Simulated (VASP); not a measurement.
# AgPt3 (Pm-3m) in VASP: single point with PBEsol

Aim: the single point of AgPt3 with PBEsol.

All numbers are computed with VASP 6.6.1; they aren't measurements. Logs are shortened: lines on timing, memory, paths and dates and some standing lists are left out, and cuts for length are marked.

## (1) The cell of the first run

It takes space group Pm-3m (No. 221, cubic). The conventional cell has a = 3.900 Å, b = 3.900 Å, c = 3.900 Å, α = 90.00°, β = 90.00°, γ = 90.00°. Ag (site symmetry m-3m) has 12 Pt at 2.76 Å within 3.6 Å. Within 3.6 Å of Pt (site symmetry 4/mmm) lie 4 Ag at 2.76 Å and 8 Pt at 2.76 Å.

## (2) Single point, PBEsol

The input, INCAR:

```
  PREC = Accurate
  ENCUT = 500
  EDIFF = 1E-6
  ISMEAR = -1
  SIGMA = 0.01
  LREAL = F
  LASPH = T
  NELM = 120
  ALGO = Normal
  ISIF = 2
  LWAVE = F
  LCHARG = T
  GGA = PS
  LELF = T
  LVHAR = T
  NBANDS = 28
  GGA_COMPAT = F
```

The input, KPOINTS:

```
Automatic mesh
0
Gamma
  4 4 4
  0.5 0.5 0.5
```

The input, POSCAR:

```
AgPt3
1.0
    3.9000000000      0.0000000000      0.0000000000
    0.0000000000      3.9000000000      0.0000000000
    0.0000000000      0.0000000000      3.9000000000
Ag Pt
1 3
Direct
    0.0000000000      0.0000000000      0.0000000000
    0.0000000000      0.5000000000      0.5000000000
    0.5000000000      0.0000000000      0.5000000000
    0.5000000000      0.5000000000      0.0000000000
```

Potentials or basis: VASP PAW PBE potentials, release 64 (Ag, Pt).

Command:

```console
> cat potpaw_PBE.64/Ag/POTCAR potpaw_PBE.64/Pt/POTCAR > POTCAR
> mpirun -np 1 vasp_std > vasp.out
```

OUTCAR:

```text
PREC = Accurate
   ENCUT = 500
   EDIFF = 1E-6
   ISMEAR = -1
   LREAL = F
   LASPH = T
   NELM = 120
   ISIF = 2
   GGA = PS

 ion  position               nearest neighbor table
   1  0.000  0.000  0.000-   2 2.76   3 2.76   4 2.76   2 2.76   3 2.76   2 2.76   4 2.76   2 2.76
                             3 2.76   4 2.76   3 2.76   4 2.76
   2  0.000  0.500  0.500-   1 2.76   3 2.76   4 2.76   1 2.76   4 2.76   1 2.76   3 2.76   1 2.76
                             3 2.76   4 2.76   4 2.76   3 2.76
   3  0.500  0.000  0.500-   1 2.76   2 2.76   4 2.76   1 2.76   4 2.76   2 2.76   4 2.76   4 2.76
                             1 2.76   2 2.76   1 2.76   2 2.76
   4  0.500  0.500  0.000-   1 2.76   2 2.76   3 2.76   2 2.76   3 2.76   1 2.76   3 2.76   3 2.76
                             1 2.76   2 2.76   2 2.76   1 2.76

  LATTYP: Found a simple cubic cell.
 ALAT       =     3.9000000000

  Lattice vectors:

 A1 = (   3.9000000000,   0.0000000000,   0.0000000000)
 A2 = (   0.0000000000,   3.9000000000,   0.0000000000)
 A3 = (   0.0000000000,   0.0000000000,   3.9000000000)

Analysis of symmetry for initial positions (statically):
=====================================================================
 Subroutine PRICEL returns:
 Original cell was already a primitive cell.

 Routine SETGRP: Setting up the symmetry group for a
 simple cubic supercell.

 Subroutine GETGRP returns: Found 48 space group operations
 (whereof 48 operations were pure point group operations)
 out of a pool of 48 trial point group operations.

The static configuration has the point symmetry O_h .

Analysis of symmetry for dynamics (positions and initial velocities):
=====================================================================
 Subroutine PRICEL returns:
 Original cell was already a primitive cell.

 Routine SETGRP: Setting up the symmetry group for a
 simple cubic supercell.

 Subroutine GETGRP returns: Found 48 space group operations
 (whereof 48 operations were pure point group operations)
 out of a pool of 48 trial point group operations.

The dynamic configuration has the point symmetry O_h .

 Subroutine INISYM returns: Found 48 space group operations
 (whereof 48 operations are pure point group operations),
 and found     1 'primitive' translations

----------------------------------------------------------------------------------------

                                     Primitive cell

  volume of cell :      59.3190

  direct lattice vectors                    reciprocal lattice vectors
     3.900000000  0.000000000  0.000000000     0.256410256  0.000000000  0.000000000
     0.000000000  3.900000000  0.000000000     0.000000000  0.256410256  0.000000000
     0.000000000  0.000000000  3.900000000     0.000000000  0.000000000  0.256410256

  length of vectors
     3.900000000  3.900000000  3.900000000     0.256410256  0.256410256  0.256410256

  position of ions in fractional coordinates (direct lattice)
     0.000000000  0.000000000  0.000000000
     0.000000000  0.500000000  0.500000000
     0.500000000  0.000000000  0.500000000
     0.500000000  0.500000000  0.000000000

  ion indices of the primitive-cell ions
   primitive index   ion index
                 1           1
                 2           2
                 3           3
                 4           4

----------------------------------------------------------------------------------------

 KPOINTS: Automatic mesh

Automatic generation of k-mesh.
 Grid dimensions read from file:
 generate k-points for:    4    4    4

 Generating k-lattice:

  Cartesian coordinates                     Fractional coordinates (reciprocal lattice)
     0.064102564  0.000000000  0.000000000     0.250000000  0.000000000  0.000000000
     0.000000000  0.064102564  0.000000000     0.000000000  0.250000000  0.000000000
     0.000000000  0.000000000  0.064102564     0.000000000  0.000000000  0.250000000

  Length of vectors
     0.064102564  0.064102564  0.064102564

  Shift w.r.t. Gamma in fractional coordinates (k-lattice)
     0.500000000  0.500000000  0.500000000

 Subroutine IBZKPT returns following result:
 ===========================================

 Found      4 irreducible k-points:

 Following reciprocal coordinates:
            Coordinates               Weight
  0.125000  0.125000  0.125000      8.000000
  0.375000  0.125000  0.125000     24.000000
  0.375000  0.375000  0.125000     24.000000
  0.375000  0.375000  0.375000      8.000000
   k-points           NKPTS =      4   k-points in BZ     NKDIM =      4   number of bands    NBANDS=     28
   number of dos      NEDOS =    301   number of ions     NIONS =      4
   total plane-waves  NPLWV =  21952
   dimension x,y,z NGX =    28 NGY =   28 NGZ =   28
   dimension x,y,z NGXF=    56 NGYF=   56 NGZF=   56
   ions per type =               1   3
   NGX,Y,Z   is equivalent  to a cutoff of  11.94, 11.94, 11.94 a.u.
   NGXF,Y,Z  is equivalent  to a cutoff of  23.87, 23.87, 23.87 a.u.
 SYSTEM =  unknown system
   PREC   = accura    normal or accurate (medium, high low for compatibility)
   ISTART =      0    job   : 0-new  1-cont  2-samecut
   ICHARG =      2    charge: 1-file 2-atom 10-const
   ISPIN  =      1    spin polarized calculation?
   LNONCOLLINEAR =      F non collinear calculations
   LSORBIT =      F    spin-orbit coupling
   LASPH  =      T    aspherical Exc in radial PAW
   ENCUT  =  500.0 eV  36.75 Ry    6.06 a.u.   7.11  7.11  7.11*2*pi/ulx,y,z
   NELM   =    120;   NELMIN=  2; NELMDL= -5     # of ELM steps
   EDIFF  = 0.1E-05   stopping-criterion for ELM
   LREAL  =      F    real-space projection
   EDIFFG = 0.1E-04   stopping-criterion for IOM
   NSW    =      0    number of steps for IOM
   IBRION =     -1    ionic relax: 0-MD 1-quasi-New 2-CG
   NFREE  =      0    steps in history (QN), initial steepest desc. (CG)
   ISIF   =      2    stress and relaxation
   ISYM   =      2    0-nonsym 1-usesym 2-fastsym
   POTIM  = 0.5000    time-step for ionic-motion
   TEBEG  =    0.0;   TEEND  =   0.0 temperature during run
   PSTRESS=    0.0 pullay stress
   NELECT =      41.0000    total number of electrons
   NUPDOWN=      -1.0000    fix difference up-down
   EMIN   =  10.00;   EMAX   =-10.00  energy-range for DOS
   EFERMI =   0.00;   METHOD = LEGACY
   ISMEAR =    -1;   SIGMA  =   0.01  broadening in eV -4-tet -1-fermi 0-gaus
   EFERMI_NEDOS =   21; number of points for ismear=-14 and -15
   IALGO  =     38    algorithm
   IMIX   =      4    mixing-type and parameters
     AMIX     =   0.40;   BMIX     =  1.00
     AMIX_MAG =   1.60;   BMIX_MAG =  1.00
  volume/ion in A,a.u.               =      14.83       100.08
  Fermi-wavevector in a.u.,A,eV,Ry     =   1.447454  2.735292 28.505890  2.095124
  Thomas-Fermi vector in A             =   2.565407
   LORBIT       =      0    0 simple, 1 ext, 2 COOP (PROOUT), +10 PAW based schemes
   GGA     = PS    functional components
   LHFCALC =     F    Hartree Fock is set to
   AEXX    =    0.0000 exact exchange contribution
   IVDW    =     0    specifies the selected vdW correction
   LEPSILON=     F    determine dielectric tensor
   LRPA    =     F    only Hartree local field effects (RPA)
 non-spin polarized calculation
  energy-cutoff  :      500.00
  volume of cell :       59.32
 maximum number of plane-waves:      1510
 NGX is ok and might be reduce to    28
   NGX = 15   NGY = 15   NGZ = 15

 number of electron      41.0000022 magnetization

 Free energy of the ion-electron system (eV)
  ---------------------------------------------------
  ext. energy  EPLUGINS =         0.00000000
  ---------------------------------------------------
  free energy    TOTEN  =       -23.99556187 eV

  energy without entropy =      -23.98485756  energy(sigma->0) =      -23.99020972

 E-fermi :  10.4827     XC(G=0): -13.6121

 val. band max:       10.4758186842   @ k =   0.3750   0.3750   0.1250
 cond. band min:      11.1123397362   @ k =   0.3750   0.1250   0.1250
 fundamental gap:      0.6365210519
 Fermi energy:        10.4826618083

 k-point     1 :       0.1250    0.1250    0.1250
  band No.  band energies     occupation
      1       1.5977      2.00000
      2       4.1065      2.00000
      3       4.1065      2.00000
      4       4.2810      2.00000
      5       4.5437      2.00000
      6       4.5437      2.00000
      7       4.5824      2.00000
      8       6.5418      2.00000
      9       6.9516      2.00000
     10       6.9516      2.00000
     11       8.2946      2.00000
     12       8.2946      2.00000
     13       8.8169      2.00000
     14       9.3099      2.00000
     15       9.3099      2.00000
     16       9.9351      2.00000
     17       9.9351      2.00000
     18      10.4505      1.92302
     19      10.4505      1.92302
     20      10.4569      1.85797
     21      11.4219      0.00000
     22      13.4100      0.00000
     23      13.7558      0.00000
     24      13.7558      0.00000
     25      19.8874      0.00000
     26      19.8874      0.00000
     27      20.5421      0.00000
     28      22.3288      0.00000

 k-point     2 :       0.3750    0.1250    0.1250
  band No.  band energies     occupation
      1       2.9704      2.00000
      2       4.3978      2.00000
      3       4.8425      2.00000
      4       5.0538      2.00000
      5       5.1065      2.00000
      6       5.3376      2.00000
      7       5.5340      2.00000
      8       5.9880      2.00000
      9       6.7644      2.00000
     10       7.0342      2.00000
     11       7.1098      2.00000
     12       7.5355      2.00000
     13       7.6205      2.00000
     14       8.3101      2.00000
     15       8.4832      2.00000
     16       8.9788      2.00000
     17       9.3120      2.00000
     18       9.6554      2.00000
     19      10.0377      2.00000
     20      10.3659      1.99998
     21      10.4733      1.43599
     22      11.1123      0.00000
     23      16.0753      0.00000
     24      16.2840      0.00000
     25      18.0402      0.00000
     26      18.2166      0.00000
     27      21.9856      0.00000
     28      22.0570      0.00000

 k-point     3 :       0.3750    0.3750    0.1250
  band No.  band energies     occupation
      1       3.8273      2.00000
      2       4.7261      2.00000
      3       4.7754      2.00000
      4       5.2406      2.00000
      5       5.7294      2.00000
      6       5.9741      2.00000
      7       6.0721      2.00000
      8       6.3060      2.00000
      9       6.4239      2.00000
     10       6.4972      2.00000
     11       7.0573      2.00000
     12       7.1917      2.00000
     13       7.2818      2.00000
     14       7.7316      2.00000
     15       8.1790      2.00000
     16       8.6179      2.00000
     17       8.9665      2.00000
     18       9.6452      2.00000
     19       9.7853      2.00000
     20      10.3757      1.99995
     21      10.4758      1.32940
     22      12.0719      0.00000
     23      13.0253      0.00000
     24      14.8019      0.00000
     25      18.0482      0.00000
     26      20.0763      0.00000
     27      20.4706      0.00000
     28      22.9293      0.00000

 k-point     4 :       0.3750    0.3750    0.3750
  band No.  band energies     occupation
      1       3.5890      2.00000
      2       3.9793      2.00000
      3       3.9793      2.00000
      4       4.5016      2.00000
      5       6.1501      2.00000
      6       6.1501      2.00000
      7       6.3529      2.00000
      8       6.8980      2.00000
      9       6.8980      2.00000
     10       7.1353      2.00000
     11       7.1353      2.00000
     12       7.6127      2.00000
     13       7.8873      2.00000
     14       8.3656      2.00000
     15       8.3656      2.00000
     16       8.4852      2.00000
     17       9.9620      2.00000
     18       9.9620      2.00000
     19      10.3026      2.00000
     20      10.3026      2.00000
     21      11.2053      0.00000
     22      12.3414      0.00000
     23      12.8295      0.00000
     24      12.8295      0.00000
     25      16.7722      0.00000
     26      16.7722      0.00000
     27      17.8228      0.00000
     28      19.8748      0.00000

------------------------ aborting loop because EDIFF is reached ----------------------------------------

  FORCE on cell =-STRESS in cart. coord.  units (eV):
  Direction    XX          YY          ZZ          XY          YZ          ZX
  --------------------------------------------------------------------------------------
  -------------------------------------------------------------------------------------
  Total        2.8923637      2.8923637      2.8923637      0.0000000      0.0000000      0.0000000
  in kB       78.1213352     78.1213352     78.1213352      0.0000000      0.0000000      0.0000000
  external PRESSURE =      78.1213352 kB  Pullay stress =       0.0000000 kB

 VOLUME and BASIS-vectors are now :
 -----------------------------------------------------------------------------
  energy-cutoff  :      500.00
  volume of cell :       59.32
      direct lattice vectors                 reciprocal lattice vectors
     3.900000000  0.000000000  0.000000000     0.256410256  0.000000000  0.000000000
     0.000000000  3.900000000  0.000000000     0.000000000  0.256410256  0.000000000
     0.000000000  0.000000000  3.900000000     0.000000000  0.000000000  0.256410256

 POSITION                                       TOTAL-FORCE (eV/Angst)
 -----------------------------------------------------------------------------------
      0.00000      0.00000      0.00000         0.000000      0.000000      0.000000
      0.00000      1.95000      1.95000         0.000000      0.000000      0.000000
      1.95000      0.00000      1.95000         0.000000      0.000000      0.000000
      1.95000      1.95000      0.00000         0.000000      0.000000      0.000000
 -----------------------------------------------------------------------------------
    total drift:                                0.000000      0.000000      0.000000

  FREE ENERGIE OF THE ION-ELECTRON SYSTEM (eV)
  ---------------------------------------------------
  free  energy   TOTEN  =       -23.9955618722 eV

  energy  without entropy=      -23.9848575608  energy(sigma->0) =      -23.99020972
```

Wall time 5.4 s (1 thread of Intel Xeon 6975P-C (Granite Rapids), shared host); peak memory 0.15 GiB.

Results:

| Property | Result |
| --- | --- |
| Free energy | -23.9956 eV |
| Pressure | 7.8 GPa |

Caveat: the k points lie up to 0.40 Å⁻¹ apart; the PAW data sets were made with another functional, which shifts forces and pressure a little; spin-orbit coupling is left out, which moves the levels of the heavy elements.
